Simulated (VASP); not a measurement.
A run of VASP 6.6.1:

File INCAR:

```
  PREC = Accurate
  ENCUT = 600
  EDIFF = 1E-6
  ISMEAR = 0
  SIGMA = 0.05
  LREAL = F
  LASPH = T
  NELM = 60
  ALGO = Normal
  ISIF = 3
  LWAVE = F
  LCHARG = F
  GGA = PE
  IBRION = 2
  NSW = 40
  EDIFFG = -0.01
```

KPOINTS

```
regular mesh
0
Gamma
  7 7 6
```

The input POSCAR:

```
SrAl2H2
1.0
    4.5252979400      0.0000000000      0.0000000000
   -2.2626489700      3.9190229700      0.0000000000
    0.0000000000      0.0000000000      4.7214000000
Sr Al H
1 2 2
Direct
    0.0146894000      0.0135459800      0.9866071700
    0.3480227400      0.6802126400      0.4455071700
    0.6813560700      0.3468793100      0.5277071700
    0.2745757200      0.6124827600      0.1511713400
    0.6813560700      0.3468793100      0.8890071700
```

Potentials or basis: VASP PAW PBE potentials, release 64 (Sr_sv, Al, H).

Command:

```console
$ cat potpaw_PBE.64/Sr_sv/POTCAR potpaw_PBE.64/Al/POTCAR potpaw_PBE.64/H/POTCAR > POTCAR
$ mpirun -np 1 vasp_std > vasp.out
```

Hardware: 1 thread of Intel(R) Xeon(R) 6975P-C (Granite Rapids), with other jobs on the host.

Q: How long does it take, and how much memory?

A: Wall time 14 min on 1 thread of Intel(R) Xeon(R) 6975P-C (Granite Rapids) (shared host), peak memory 0.42 GiB. Counts: scf iterations 136, k points 148, ion steps 21.
